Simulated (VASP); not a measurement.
# Pb4C in VASP: notebook

Runs on Pb4C. Level: PBEsol. Tasks: single point.

Everything below comes from runs of VASP 6.6.1. Logs are shortened: lines on timing, memory, paths and dates and some standing lists are left out, and cuts for length are marked.

### Step 1. The cell of the first run

The cell holds a slab with vacuum, 5 atoms: a = 3.472 Å, b = 3.472 Å, c = 27.591 Å, α = 90.00°, β = 90.00°, γ = 120.00°.

### Step 2. Single point, PBEsol

The input, INCAR:

```
PREC     = Accurate       # precision mode
ENCUT    = 520            # plane-wave cutoff, eV
EDIFF    = 1E-6           # SCF threshold, eV
ISMEAR   = 0              # smearing method
SIGMA    = 0.1            # smearing width, eV
LREAL    = F              # projectors in reciprocal space
LASPH    = T              # aspherical terms in the spheres
NELM     = 80             # most SCF steps
ALGO     = Normal         # electronic algorithm
ISIF     = 2              # what is computed and relaxed
LWAVE    = F              # write WAVECAR
LCHARG   = T              # write CHGCAR
LDIPOL   = T            
IDIPOL   = 3            
DIPOL    = 0.5 0.5 0.504
GGA      = PS             # functional
LELF     = T              # ELF
LVHAR    = T            
LVACPOTAV= T            
NBANDS   = 38             # bands
```

The input, KPOINTS:

```
Automatic mesh
0
Gamma
  9 9 1
```

The input, POSCAR:

```
Pb4C
1.0
    3.4721652883      0.0000000000      0.0000000000
   -1.7360826441      3.0069833458      0.0000000000
    0.0000000000      0.0000000000     27.5908227320
Pb C
4 1
Direct
    0.6666666667      0.3333333334      0.3080734519
    0.3333333333      0.6666666666      0.4118618603
    0.6666666667      0.3333333334      0.5186604416
    0.3333333333      0.6666666666      0.6160008606
    0.3333333333      1.1666666666      0.6633536723
```

Potentials or basis: VASP PAW PBE potentials, release 64 (Pb_d, C).

On the command line:

```console
$ cat potpaw_PBE.64/Pb_d/POTCAR potpaw_PBE.64/C/POTCAR > POTCAR
$ mpirun -np 1 vasp_std > vasp.out
```

OUTCAR:

```text
PREC = Accurate
   ENCUT = 520
   EDIFF = 1E-6
   ISMEAR = 0
   LREAL = F
   LASPH = T
   NELM = 80
   ISIF = 2
   GGA = PS

 ion  position               nearest neighbor table
   1  0.667  0.333  0.308-   2 3.50   2 3.50   2 3.50
   2  0.333  0.667  0.412-   1 3.50   1 3.50   1 3.50   3 3.56   3 3.56   3 3.56
   3  0.667  0.333  0.519-   4 3.35   4 3.35   4 3.35   2 3.56   2 3.56   2 3.56
   4  0.333  0.667  0.616-   5 2.17   5 2.17   3 3.35   3 3.35   3 3.35
   5  0.333  0.167  0.663-   4 2.17   4 2.17

  LATTYP: Found a hexagonal cell.
 ALAT       =     3.4721652883
 C/A-ratio  =     7.9462872418

  Lattice vectors:

 A1 = (   3.4721652883,   0.0000000000,   0.0000000000)
 A2 = (  -1.7360826441,   3.0069833458,   0.0000000000)
 A3 = (   0.0000000000,   0.0000000000,  27.5908227320)

Analysis of symmetry for initial positions (statically):
=====================================================================
 Subroutine PRICEL returns:
 Original cell was already a primitive cell.

 Routine SETGRP: Setting up the symmetry group for a
 hexagonal supercell.

 Subroutine GETGRP returns: Found  2 space group operations
 (whereof  2 operations were pure point group operations)
 out of a pool of 24 trial point group operations.

The static configuration has the point symmetry C_1h.

Analysis of symmetry for dynamics (positions and initial velocities):
=====================================================================
 Subroutine PRICEL returns:
 Original cell was already a primitive cell.

 Routine SETGRP: Setting up the symmetry group for a
 hexagonal supercell.

 Subroutine GETGRP returns: Found  2 space group operations
 (whereof  2 operations were pure point group operations)
 out of a pool of 24 trial point group operations.

The dynamic configuration has the point symmetry C_1h.

 Subroutine INISYM returns: Found  2 space group operations
 (whereof  2 operations are pure point group operations),
 and found     1 'primitive' translations

----------------------------------------------------------------------------------------

                                     Primitive cell

  volume of cell :     288.0687

  direct lattice vectors                    reciprocal lattice vectors
     3.472165288  0.000000000  0.000000000     0.288004722  0.166279604  0.000000000
    -1.736082644  3.006983346  0.000000000     0.000000000  0.332559208  0.000000000
     0.000000000  0.000000000 27.590822732     0.000000000  0.000000000  0.036243936

  length of vectors
     3.472165288  3.472165288 27.590822732     0.332559208  0.332559208  0.036243936

  position of ions in fractional coordinates (direct lattice)
     0.666666667  0.333333333  0.308073452
     0.333333333  0.666666667  0.411861860
     0.666666667  0.333333333  0.518660442
     0.333333333  0.666666667  0.616000861
     0.333333333  0.166666667  0.663353672

  ion indices of the primitive-cell ions
   primitive index   ion index
                 1           1
                 2           2
                 3           3
                 4           4
                 5           5

----------------------------------------------------------------------------------------

 KPOINTS: Automatic mesh

Automatic generation of k-mesh.
 Grid dimensions read from file:
 generate k-points for:    9    9    1

 Generating k-lattice:

  Cartesian coordinates                     Fractional coordinates (reciprocal lattice)
     0.032000525  0.018475512  0.000000000     0.111111111 -0.000000000  0.000000000
     0.000000000  0.036951023  0.000000000     0.000000000  0.111111111  0.000000000
     0.000000000  0.000000000  0.036243936     0.000000000  0.000000000  1.000000000

  Length of vectors
     0.036951023  0.036951023  0.036243936

  Shift w.r.t. Gamma in fractional coordinates (k-lattice)
     0.000000000  0.000000000  0.000000000

 Subroutine IBZKPT returns following result:
 ===========================================

 Found     25 irreducible k-points:

 Following reciprocal coordinates:
            Coordinates               Weight
  0.000000  0.000000  0.000000      1.000000
  0.111111  0.000000  0.000000      2.000000
  0.000000  0.111111  0.000000      4.000000
  0.222222  0.000000  0.000000      2.000000
  0.000000  0.222222  0.000000      4.000000
  0.333333  0.000000  0.000000      2.000000
[... 16 lines left out ...]
 -0.222222 -0.444444  0.000000      4.000000
  0.444444  0.333333  0.000000      4.000000
   k-points           NKPTS =     25   k-points in BZ     NKDIM =     25   number of bands    NBANDS=     38
   number of dos      NEDOS =    301   number of ions     NIONS =      5
   total plane-waves  NPLWV = 164640
   dimension x,y,z NGX =    28 NGY =   28 NGZ =  210
   dimension x,y,z NGXF=    56 NGYF=   56 NGZF=  420
   ions per type =               4   1
   NGX,Y,Z   is equivalent  to a cutoff of  13.41, 13.41, 12.65 a.u.
   NGXF,Y,Z  is equivalent  to a cutoff of  26.81, 26.81, 25.31 a.u.
 SYSTEM =  unknown system
   PREC   = accura    normal or accurate (medium, high low for compatibility)
   ISTART =      0    job   : 0-new  1-cont  2-samecut
   ICHARG =      2    charge: 1-file 2-atom 10-const
   ISPIN  =      1    spin polarized calculation?
   LNONCOLLINEAR =      F non collinear calculations
   LSORBIT =      F    spin-orbit coupling
   LASPH  =      T    aspherical Exc in radial PAW
   ENCUT  =  520.0 eV  38.22 Ry    6.18 a.u.   6.46  6.46 51.30*2*pi/ulx,y,z
   NELM   =     80;   NELMIN=  2; NELMDL= -5     # of ELM steps
   EDIFF  = 0.1E-05   stopping-criterion for ELM
   LREAL  =      F    real-space projection
   EDIFFG = 0.1E-04   stopping-criterion for IOM
   NSW    =      0    number of steps for IOM
   IBRION =     -1    ionic relax: 0-MD 1-quasi-New 2-CG
   NFREE  =      0    steps in history (QN), initial steepest desc. (CG)
   ISIF   =      2    stress and relaxation
   ISYM   =      2    0-nonsym 1-usesym 2-fastsym
   POTIM  = 0.5000    time-step for ionic-motion
   TEBEG  =    0.0;   TEEND  =   0.0 temperature during run
   PSTRESS=    0.0 pullay stress
   NELECT =      60.0000    total number of electrons
   NUPDOWN=      -1.0000    fix difference up-down
   EMIN   =  10.00;   EMAX   =-10.00  energy-range for DOS
   EFERMI =   0.00;   METHOD = LEGACY
   ISMEAR =     0;   SIGMA  =   0.10  broadening in eV -4-tet -1-fermi 0-gaus
   EFERMI_NEDOS =   21; number of points for ismear=-14 and -15
   IALGO  =     38    algorithm
   IMIX   =      4    mixing-type and parameters
     AMIX     =   0.40;   BMIX     =  1.00
     AMIX_MAG =   1.60;   BMIX_MAG =  1.00
  volume/ion in A,a.u.               =      57.61       388.80
  Fermi-wavevector in a.u.,A,eV,Ry     =   0.970420  1.833829 12.812819  0.941716
  Thomas-Fermi vector in A             =   2.100554
   LORBIT       =      0    0 simple, 1 ext, 2 COOP (PROOUT), +10 PAW based schemes
   GGA     = PS    functional components
   LHFCALC =     F    Hartree Fock is set to
   AEXX    =    0.0000 exact exchange contribution
   IVDW    =     0    specifies the selected vdW correction
   LEPSILON=     F    determine dielectric tensor
   LRPA    =     F    only Hartree local field effects (RPA)
 non-spin polarized calculation
 Gauss-broadening in eV      SIGMA  =   0.10
  energy-cutoff  :      520.00
  volume of cell :      288.07
 maximum number of plane-waves:      7819
 NGX is ok and might be reduce to    28
   NGX = 13   NGY = 13   NGZ =103

 dipolmoment           0.000000      0.000000     -0.046883 electrons x Angstroem

 number of electron      60.0000002 magnetization

 dipolmoment           0.000000      0.000000      0.152920 electrons x Angstroem

 Free energy of the ion-electron system (eV)
  ---------------------------------------------------
  ext. energy  EPLUGINS =         0.00000000
  ---------------------------------------------------
  free energy    TOTEN  =       -19.85260442 eV

  energy without entropy =      -19.82995222  energy(sigma->0) =      -19.84127832

 E-fermi :   0.0349     XC(G=0):  -5.1382

 val. band max:        0.0174122732   @ k =   0.0000   0.0000   0.0000
 cond. band min:       0.0574818890   @ k =   0.4444   0.0000   0.0000
 fundamental gap:      0.0400696158
 Fermi energy:         0.0349149638

 k-point     1 :       0.0000    0.0000    0.0000
  band No.  band energies     occupation
      1     -16.9984      2.00000
      2     -16.9500      2.00000
      3     -16.9483      2.00000
      4     -16.9185      2.00000
      5     -16.8523      2.00000
      6     -16.8481      2.00000
[... 30 lines left out ...]
     37       6.5305      0.00000
     38       6.5935      0.00000

 k-point     2 :       0.1111    0.0000    0.0000
  band No.  band energies     occupation
      1     -16.9874      2.00000
      2     -16.9512      2.00000
      3     -16.9199      2.00000
      4     -16.9052      2.00000
      5     -16.8679      2.00000
      6     -16.8528      2.00000
[... 30 lines left out ...]
     37       5.6708      0.00000
     38       6.1235      0.00000

 k-point     3 :       0.0000    0.1111    0.0000
  band No.  band energies     occupation
      1     -16.9886      2.00000
      2     -16.9499      2.00000
      3     -16.9186      2.00000
      4     -16.9058      2.00000
      5     -16.8561      2.00000
      6     -16.8509      2.00000
[... 30 lines left out ...]
     37       5.7320      0.00000
     38       5.9295      0.00000

 k-point     4 :       0.2222    0.0000    0.0000
  band No.  band energies     occupation
      1     -17.0082      2.00000
      2     -16.9305      2.00000
      3     -16.9149      2.00000
      4     -16.8999      2.00000
      5     -16.8498      2.00000
      6     -16.8402      2.00000
[... 30 lines left out ...]
     37       5.0461      0.00000
     38       5.0960      0.00000
[... 703 lines left out ...]
      4     -16.8884      2.00000
      5     -16.8591      2.00000
      6     -16.8459      2.00000
[... 30 lines left out ...]
     37       3.4635      0.00000
     38       3.8404      0.00000

 k-point    23 :      -0.2222   -0.4444    0.0000
  band No.  band energies     occupation
      1     -16.9778      2.00000
      2     -16.9510      2.00000
      3     -16.9257      2.00000
      4     -16.8944      2.00000
      5     -16.8608      2.00000
      6     -16.8447      2.00000
[... 30 lines left out ...]
     37       3.4052      0.00000
     38       3.5331      0.00000

 k-point    24 :       0.4444    0.3333    0.0000
  band No.  band energies     occupation
      1     -16.9769      2.00000
      2     -16.9493      2.00000
      3     -16.9175      2.00000
      4     -16.8886      2.00000
      5     -16.8583      2.00000
      6     -16.8454      2.00000
[... 30 lines left out ...]
     37       3.4375      0.00000
     38       3.6454      0.00000

 [... further k-points ...]

------------------------ aborting loop because EDIFF is reached ----------------------------------------

  FORCE on cell =-STRESS in cart. coord.  units (eV):
  Direction    XX          YY          ZZ          XY          YZ          ZX
  --------------------------------------------------------------------------------------
  -------------------------------------------------------------------------------------
  Total        0.2003737      2.6752218      0.2325265     -2.1432813      0.0157492      0.0272785
  in kB        1.1144364     14.8790194      1.2932634    -11.9204785      0.0875938      0.1517171
  external PRESSURE =       5.7622397 kB  Pullay stress =       0.0000000 kB

 VOLUME and BASIS-vectors are now :
 -----------------------------------------------------------------------------
  energy-cutoff  :      520.00
  volume of cell :      288.07
      direct lattice vectors                 reciprocal lattice vectors
     3.472165288  0.000000000  0.000000000     0.288004722  0.166279604  0.000000000
    -1.736082644  3.006983346  0.000000000     0.000000000  0.332559208  0.000000000
     0.000000000  0.000000000 27.590822732     0.000000000  0.000000000  0.036243936

 POSITION                                       TOTAL-FORCE (eV/Angst)
 -----------------------------------------------------------------------------------
      1.73608      1.00233      8.50000        -0.018900     -0.010912      0.217865
      0.00000      2.00466     11.36361         0.009638      0.005564     -0.156543
      1.73608      1.00233     14.31027         0.035397      0.020437     -0.471482
      0.00000      2.00466     16.99597        -0.038232     -0.022073      0.415371
      0.86804      0.50116     18.30247         0.012097      0.006984     -0.005211
 -----------------------------------------------------------------------------------
    total drift:                               -0.000009     -0.000005     -0.000137

  FREE ENERGIE OF THE ION-ELECTRON SYSTEM (eV)
  ---------------------------------------------------
  free  energy   TOTEN  =       -19.8526044190 eV

  energy  without entropy=      -19.8299522188  energy(sigma->0) =      -19.84127832

 vacuum level on the upper side and lower side of the slab         6.658         4.008
```

Run time: 19 min. Hardware: 1 thread of Intel Xeon 8259CL, shared host; peak memory 0.55 GiB.

What came out:

```yaml
Free_energy: -19.8526 eV
Largest_force: 0.473 eV/Å
Band_gap_on_the_k_mesh: zero (bands 30 and 31 overlap by 2.79 eV)
```

Forces on the atoms (eV/Å):
```
Pb  -0.019 -0.011  0.218
Pb   0.010  0.006 -0.157
Pb   0.035  0.020 -0.471
Pb  -0.038 -0.022  0.415
C    0.012  0.007 -0.005
```

Levels at points of the mesh, in eV from the Fermi level:
| k point | band 26 | band 27 | band 28 | band 29 | band 30 | band 31 | band 32 | band 33 | band 34 | band 35 |
| --- | --- | --- | --- | --- | --- | --- | --- | --- | --- | --- |
| (0.00, 0.00, 0.00) | -2.80 | -0.61 | -0.02 | 1.00 | 1.33 | 3.11 | 4.12 | 5.32 | 6.04 | 6.13 |

Caveat: the PAW data sets were made with another functional, which shifts forces and pressure a little; spin-orbit coupling is left out, which moves the levels of the heavy elements.

### Step 3. Single point, PBEsol

The input, INCAR:

```
PREC     = Accurate       # precision mode
ENCUT    = 520            # plane-wave cutoff, eV
EDIFF    = 1E-7           # SCF threshold, eV
ISMEAR   = 0              # smearing method
SIGMA    = 0.1            # smearing width, eV
LREAL    = False          # projectors in reciprocal space
LASPH    = True           # aspherical terms in the spheres
NELM     = 60             # most SCF steps
ALGO     = Normal         # electronic algorithm
ISIF     = 2              # what is computed and relaxed
LWAVE    = False          # write WAVECAR
LCHARG   = False          # write CHGCAR
LDIPOL   = True         
IDIPOL   = 3            
DIPOL    = 0.5 0.5 0.505
GGA      = PS             # functional
NBANDS   = 38             # bands
```

The input, KPOINTS:

```
regular mesh
0
Gamma
  9 9 1
```

The input, POSCAR:

```
Pb4C
1.0
    3.4721652883      0.0000000000      0.0000000000
   -1.7360826441      3.0069833458      0.0000000000
    0.0000000000      0.0000000000     27.5908227320
Pb C
4 1
Direct
    0.6666666666      0.3333333333      0.3080734519
    0.3333333333      0.6666666667      0.4118618603
    0.6666666666      0.3333333333      0.5186604416
    0.3333333333      0.6666666667      0.6160008606
    0.5833333334      1.1666666667      0.6680153319
```

Potentials or basis: VASP PAW PBE potentials, release 64 (Pb_d, C).

On the command line:

```console
$ cat potpaw_PBE.64/Pb_d/POTCAR potpaw_PBE.64/C/POTCAR > POTCAR
$ mpirun -np 1 vasp_std > vasp.out
```

Wall time 17 min (1 thread of Intel Xeon 8259CL, shared host); peak memory 0.54 GiB.

The run converged. Its results:

| Item | Value |
| --- | --- |
| Free energy | -19.5618 eV |
| Largest force | 2.328 eV/Å |
| Band gap on the k mesh | zero (bands 30 and 31 overlap by 2.56 eV) |

Forces in eV/Å, atoms in the order of the input:
```
Pb   0.000 -0.003  0.320
Pb   0.000  0.006 -0.287
Pb   0.000  0.065 -0.268
Pb   0.000 -2.316  0.235
C    0.000  2.247 -0.002
```

Levels at points of the mesh, in eV from the Fermi level:
```
           k point  band 26  band 27  band 28  band 29  band 30  band 31  band 32  band 33  band 34  band 35
(0.00, 0.00, 0.00)    -2.90    -0.86     0.60     1.03     1.22     2.84     3.98     5.18     5.92     5.99
```

Caveat: the PAW data sets were made with another functional, which shifts forces and pressure a little; spin-orbit coupling is left out, which moves the levels of the heavy elements.

(Part 1 of 2 ends here.)

The gap in the log of VASP goes by the Fermi energy; the results here count the filled bands.